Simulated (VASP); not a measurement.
# BN in VASP: a series of runs

The runs below take BN through single point, molecular dynamics, with PBE.

Everything below comes from runs of VASP 6.6.1. Logs are shortened: lines on timing, memory, paths and dates and some standing lists are left out, and cuts for length are marked.

### Step 1. The cell of the first run

The typed cell holds 16 atoms: a = 4.955 Å, b = 4.955 Å, c = 5.125 Å, α = 104.99°, β = 104.99°, γ = 117.72°.

### Step 2. Single point, PBE

File INCAR:

```
PREC = Accurate
ENCUT = 520
EDIFF = 1E-7
ISMEAR = -1
SIGMA = 0.0388
LREAL = Auto
LASPH = T
NELM = 80
ALGO = Normal
ISIF = 2
LWAVE = F
LCHARG = T
GGA = PE
LELF = T
LVHAR = T
NBANDS = 46
```

File KPOINTS:

```
Automatic mesh
0
Gamma
  2 2 2
  0.5 0.5 0.5
```

File POSCAR:

```
BN
1.0
   -1.2812122566     -2.2191247237      4.2408978108
   -1.2812122566     -2.2191247237     -4.2408978108
    5.1248490264      0.0000000001      0.0000000000
B N
8 8
Direct
    0.8288698366      0.8304650177      0.1700395755
    0.8228680339      0.8197913269      0.6591769414
    0.3407972602      0.3344000299      0.1701661921
    0.3303677990      0.3217415595      0.6740055141
    0.4096582921      0.9102197521      0.8448047748
    0.4031129103      0.9053367541      0.3332325964
    0.9135920509      0.4028801459      0.8358418545
    0.9051861973      0.3897748157      0.3323527996
    0.6423455044      0.0108931282      0.1773526084
    0.6380234482      0.0101014565      0.6791568988
    0.1358135300      0.5007122069      0.1642443653
    0.1325246776      0.5210740069      0.6771445612
    0.2260039067      0.1038238818      0.8332218926
    0.2221527088      0.0869358218      0.3200890417
    0.7333603952      0.6069477760      0.8383092330
    0.7208257239      0.6003821238      0.3251929334
```

Potentials or basis: VASP PAW PBE potentials, release 64 (B, N).

On the command line:

```bash
$ cat potpaw_PBE.64/B/POTCAR potpaw_PBE.64/N/POTCAR > POTCAR
$ mpirun -np 1 vasp_std > vasp.out
```

OUTCAR:

```text
PREC = Accurate
   ENCUT = 520
   EDIFF = 1E-7
   ISMEAR = -1
   LREAL = Auto
   LASPH = T
   NELM = 80
   ISIF = 2
   GGA = PE

 ion  position               nearest neighbor table
   1  0.829  0.830  0.170-  16 1.53  14 1.56   9 1.56  15 1.57
   2  0.823  0.820  0.659-  15 1.56  16 1.56  10 1.59  13 1.61
   3  0.341  0.334  0.170-  16 1.51  13 1.57  11 1.58  14 1.58
   4  0.330  0.322  0.674-  13 1.50  15 1.61  14 1.66  12 1.68
   5  0.410  0.910  0.845-  12 1.55  10 1.56   9 1.58  13 1.60
   6  0.403  0.905  0.333-  14 1.54   9 1.56  11 1.60  10 1.63
[... 8 lines left out ...]
  15  0.733  0.607  0.838-   2 1.56   1 1.57   4 1.61   7 1.63
  16  0.721  0.600  0.325-   3 1.51   1 1.53   2 1.56   8 1.68

  LATTYP: Found a face centered orthorhombic cell.
 ALAT       =     5.1248490264
 B/A-ratio  =     1.6550332659
 C/A-ratio  =     1.7320508076

  Lattice vectors:

 A1 = (   3.8436367698,  -2.2191247236,  -4.2408978108)
 A2 = (   2.5624245132,  -4.4382494473,   0.0000000000)
 A3 = (  -1.2812122566,  -2.2191247237,  -4.2408978108)

Analysis of symmetry for initial positions (statically):
=====================================================================
 Subroutine PRICEL returns:
 Original cell was already a primitive cell.

 Routine SETGRP: Setting up the symmetry group for a
 face centered orthorhombic supercell.

 Subroutine GETGRP returns: Found  1 space group operations
 (whereof  1 operations were pure point group operations)
 out of a pool of  8 trial point group operations.

The static configuration has the point symmetry C_1 .

Analysis of symmetry for dynamics (positions and initial velocities):
=====================================================================
 Subroutine PRICEL returns:
 Original cell was already a primitive cell.

 Routine SETGRP: Setting up the symmetry group for a
 face centered orthorhombic supercell.

 Subroutine GETGRP returns: Found  1 space group operations
 (whereof  1 operations were pure point group operations)
 out of a pool of  8 trial point group operations.

The dynamic configuration has the point symmetry C_1 .

 Subroutine INISYM returns: Found  1 space group operations
 (whereof  1 operations are pure point group operations),
 and found     1 'primitive' translations

----------------------------------------------------------------------------------------

                                     Primitive cell

  volume of cell :      96.4607

  direct lattice vectors                    reciprocal lattice vectors
    -1.281212257 -2.219124724  4.240897811     0.000000000 -0.225314059  0.117899563
    -1.281212257 -2.219124724 -4.240897811     0.000000000 -0.225314059 -0.117899563
     5.124849026  0.000000000  0.000000000     0.195127699 -0.112657030  0.000000000

  length of vectors
     4.954920143  4.954920143  5.124849026     0.254296544  0.254296544  0.225314059

  position of ions in fractional coordinates (direct lattice)
     0.828869837  0.830465018  0.170039575
     0.822868034  0.819791327  0.659176941
     0.340797260  0.334400030  0.170166192
     0.330367799  0.321741559  0.674005514
     0.409658292  0.910219752  0.844804775
     0.403112910  0.905336754  0.333232596
[... 8 lines left out ...]
     0.733360395  0.606947776  0.838309233
     0.720825724  0.600382124  0.325192933

  ion indices of the primitive-cell ions
   primitive index   ion index
                 1           1
                 2           2
                 3           3
                 4           4
                 5           5
                 6           6
[... 8 lines left out ...]
                15          15
                16          16

----------------------------------------------------------------------------------------

 KPOINTS: Automatic mesh

Automatic generation of k-mesh.
 Grid dimensions read from file:
 generate k-points for:    2    2    2

 Generating k-lattice:

  Cartesian coordinates                     Fractional coordinates (reciprocal lattice)
     0.000000000 -0.112657030  0.058949782     0.500000000  0.000000000  0.000000000
     0.000000000 -0.112657030 -0.058949782     0.000000000  0.500000000  0.000000000
     0.097563850 -0.056328515  0.000000000     0.000000000  0.000000000  0.500000000

  Length of vectors
     0.127148272  0.127148272  0.112657030

  Shift w.r.t. Gamma in fractional coordinates (k-lattice)
     0.500000000  0.500000000  0.500000000

 Subroutine IBZKPT returns following result:
 ===========================================

 Found      4 irreducible k-points:

 Following reciprocal coordinates:
            Coordinates               Weight
  0.250000  0.250000  0.250000      2.000000
 -0.250000  0.250000  0.250000      2.000000
 -0.250000  0.250000 -0.250000      2.000000
 -0.250000 -0.250000  0.250000      2.000000
   k-points           NKPTS =      4   k-points in BZ     NKDIM =      4   number of bands    NBANDS=     46
   number of dos      NEDOS =    301   number of ions     NIONS =     16
   total plane-waves  NPLWV =  64000
   dimension x,y,z NGX =    40 NGY =   40 NGZ =   40
   dimension x,y,z NGXF=    80 NGYF=   80 NGZF=   80
   ions per type =               8   8
   NGX,Y,Z   is equivalent  to a cutoff of  13.42, 13.42, 12.98 a.u.
   NGXF,Y,Z  is equivalent  to a cutoff of  26.84, 26.84, 25.95 a.u.
 SYSTEM =  unknown system
   PREC   = accura    normal or accurate (medium, high low for compatibility)
   ISTART =      0    job   : 0-new  1-cont  2-samecut
   ICHARG =      2    charge: 1-file 2-atom 10-const
   ISPIN  =      1    spin polarized calculation?
   LNONCOLLINEAR =      F non collinear calculations
   LSORBIT =      F    spin-orbit coupling
   LASPH  =      T    aspherical Exc in radial PAW
   ENCUT  =  520.0 eV  38.22 Ry    6.18 a.u.   9.21  9.21  9.53*2*pi/ulx,y,z
   NELM   =     80;   NELMIN=  2; NELMDL= -5     # of ELM steps
   EDIFF  = 0.1E-06   stopping-criterion for ELM
   LREAL  =      T    real-space projection
   EDIFFG = 0.1E-05   stopping-criterion for IOM
   NSW    =      0    number of steps for IOM
   IBRION =     -1    ionic relax: 0-MD 1-quasi-New 2-CG
   NFREE  =      0    steps in history (QN), initial steepest desc. (CG)
   ISIF   =      2    stress and relaxation
   ISYM   =      2    0-nonsym 1-usesym 2-fastsym
   POTIM  = 0.5000    time-step for ionic-motion
   TEBEG  =    0.0;   TEEND  =   0.0 temperature during run
   PSTRESS=    0.0 pullay stress
   NELECT =      64.0000    total number of electrons
   NUPDOWN=      -1.0000    fix difference up-down
   EMIN   =  10.00;   EMAX   =-10.00  energy-range for DOS
   EFERMI =   0.00;   METHOD = LEGACY
   ISMEAR =    -1;   SIGMA  =   0.04  broadening in eV -4-tet -1-fermi 0-gaus
   EFERMI_NEDOS =   21; number of points for ismear=-14 and -15
   IALGO  =     38    algorithm
   IMIX   =      4    mixing-type and parameters
     AMIX     =   0.40;   BMIX     =  1.00
     AMIX_MAG =   1.60;   BMIX_MAG =  1.00
  volume/ion in A,a.u.               =       6.03        40.68
  Fermi-wavevector in a.u.,A,eV,Ry     =   1.427857  2.698258 27.739215  2.038775
  Thomas-Fermi vector in A             =   2.547981
   LORBIT       =      0    0 simple, 1 ext, 2 COOP (PROOUT), +10 PAW based schemes
   GGA     = PE    functional components
[... 5 lines left out ...]
 non-spin polarized calculation
  energy-cutoff  :      520.00
  volume of cell :       96.46
 maximum number of plane-waves:      2612
 NGX is ok and might be reduce to    40
   NGX = 19   NGY = 19   NGZ = 19

 number of electron      63.9999999 magnetization

 Free energy of the ion-electron system (eV)
  ---------------------------------------------------
  ext. energy  EPLUGINS =         0.00000000
  ---------------------------------------------------
  free energy    TOTEN  =      -138.83936644 eV

  energy without entropy =     -138.83936644  energy(sigma->0) =     -138.83936644

 E-fermi :   7.3064     XC(G=0): -12.7136

 val. band max:        6.3598212682   @ k =  -0.2500   0.2500   0.2500
 cond. band min:      12.8459362366   @ k =  -0.2500  -0.2500   0.2500
 fundamental gap:      6.4861149684
 Fermi energy:         7.3063945318

 k-point     1 :       0.2500    0.2500    0.2500
  band No.  band energies     occupation
      1     -10.8850      2.00000
      2     -10.6464      2.00000
      3     -10.5131      2.00000
      4     -10.3921      2.00000
      5      -7.8129      2.00000
      6      -7.6798      2.00000
[... 36 lines left out ...]
     43      17.3673      0.00000
     44      17.6643      0.00000

 k-point     2 :      -0.2500    0.2500    0.2500
  band No.  band energies     occupation
      1     -12.2124      2.00000
      2      -9.8306      2.00000
      3      -9.6395      2.00000
      4      -8.9529      2.00000
      5      -8.8005      2.00000
      6      -7.8258      2.00000
[... 36 lines left out ...]
     43      17.4823      0.00000
     44      17.6029      0.00000

 k-point     3 :      -0.2500    0.2500   -0.2500
  band No.  band energies     occupation
      1     -12.2110      2.00000
      2      -9.8611      2.00000
      3      -9.6413      2.00000
      4      -8.9028      2.00000
      5      -8.7655      2.00000
      6      -7.9467      2.00000
[... 36 lines left out ...]
     43      17.4587      0.00000
     44      17.7132      0.00000

 k-point     4 :      -0.2500   -0.2500    0.2500
  band No.  band energies     occupation
      1     -11.9220      2.00000
      2      -9.6678      2.00000
      3      -9.5041      2.00000
      4      -9.3253      2.00000
      5      -9.2361      2.00000
      6      -8.2255      2.00000
[... 36 lines left out ...]
     43      18.1269      0.00000
     44      18.3968      0.00000
 [bands above 44 left out]

------------------------ aborting loop because EDIFF is reached ----------------------------------------

  FORCE on cell =-STRESS in cart. coord.  units (eV):
  Direction    XX          YY          ZZ          XY          YZ          ZX
  --------------------------------------------------------------------------------------
  -------------------------------------------------------------------------------------
  Total       -1.5048235     -1.0118556     -0.7345716      1.6266804      0.1024256      0.1193764
  in kB      -24.9945640    -16.8065492    -12.2009638     27.0185608      1.7012515      1.9827986
  external PRESSURE =     -18.0006923 kB  Pullay stress =       0.0000000 kB

 VOLUME and BASIS-vectors are now :
 -----------------------------------------------------------------------------
  energy-cutoff  :      520.00
  volume of cell :       96.46
      direct lattice vectors                 reciprocal lattice vectors
    -1.281212257 -2.219124724  4.240897811     0.000000000 -0.225314059  0.117899563
    -1.281212257 -2.219124724 -4.240897811     0.000000000 -0.225314059 -0.117899563
     5.124849026  0.000000000  0.000000000     0.195127699 -0.112657030  0.000000000

 POSITION                                       TOTAL-FORCE (eV/Angst)
 -----------------------------------------------------------------------------------
     -1.25453     -3.68227     -0.00677        -0.874813      0.126357      0.797465
      1.27359     -3.64527      0.01305         0.940368     -0.763032     -0.317444
      0.00701     -1.49835      0.02713        -0.074619      1.598904     -0.607777
      2.61869     -1.44711      0.03658        -1.391522     -0.950158     -0.618048
      2.63845     -2.92897     -2.12283        -0.915596      0.046042     -0.038154
      0.03137     -2.90361     -2.12988         0.748596      0.149037      0.919862
[... 8 lines left out ...]
      2.57899     -2.97431      0.53610        -0.081879      1.898915      0.131326
     -0.02618     -2.93192      0.51079         1.233664     -0.101397      1.433777
 -----------------------------------------------------------------------------------
    total drift:                               -0.003711      0.001045     -0.001050

  FREE ENERGIE OF THE ION-ELECTRON SYSTEM (eV)
  ---------------------------------------------------
  free  energy   TOTEN  =      -138.8393664441 eV

  energy  without entropy=     -138.8393664441  energy(sigma->0) =     -138.83936644
```

Run time: 28 s. Hardware: 1 thread of Intel Xeon 6975P-C (Granite Rapids), shared host; peak memory 0.24 GiB.

What came out:

- Free energy: -138.8394 eV
- Pressure: -1.8 GPa
- Largest force: 2.656 eV/Å
- Band gap on the k mesh: 6.49 eV

Forces in eV/Å, atoms in the order of the input:
```
B   -0.875  0.126  0.797
B    0.940 -0.763 -0.317
B   -0.075  1.599 -0.608
B   -1.392 -0.950 -0.618
B   -0.916  0.046 -0.038
B    0.749  0.149  0.920
B    0.585  0.291 -1.164
B   -0.318 -1.874 -1.395
N   -0.265  0.545 -0.610
N   -1.500  0.311 -0.205
N    0.865 -0.951 -0.543
N   -1.115  0.295  2.393
N    0.412  0.644  0.908
N    1.751 -1.266 -1.083
N   -0.082  1.899  0.131
N    1.234 -0.101  1.434
```

Levels at points of the mesh, in eV from the valence-band top:
```
           k point  band 29  band 30  band 31  band 32  band 33  band 34  band 35  band 36
(0.25, 0.25, 0.25)    -1.53    -1.40    -1.21    -1.03     8.71     8.92     9.17     9.33
```

Caveat: the k points lie up to 0.80 Å⁻¹ apart; the atoms stand as in a frame of molecular dynamics; a shifted mesh leaves out Γ, where band edges can lie; forces of over 1 eV/Å act on the atoms, so gaps and moduli don't describe the material at rest. A k mesh can miss the band edges.

(Part 1 of 2 ends here.)
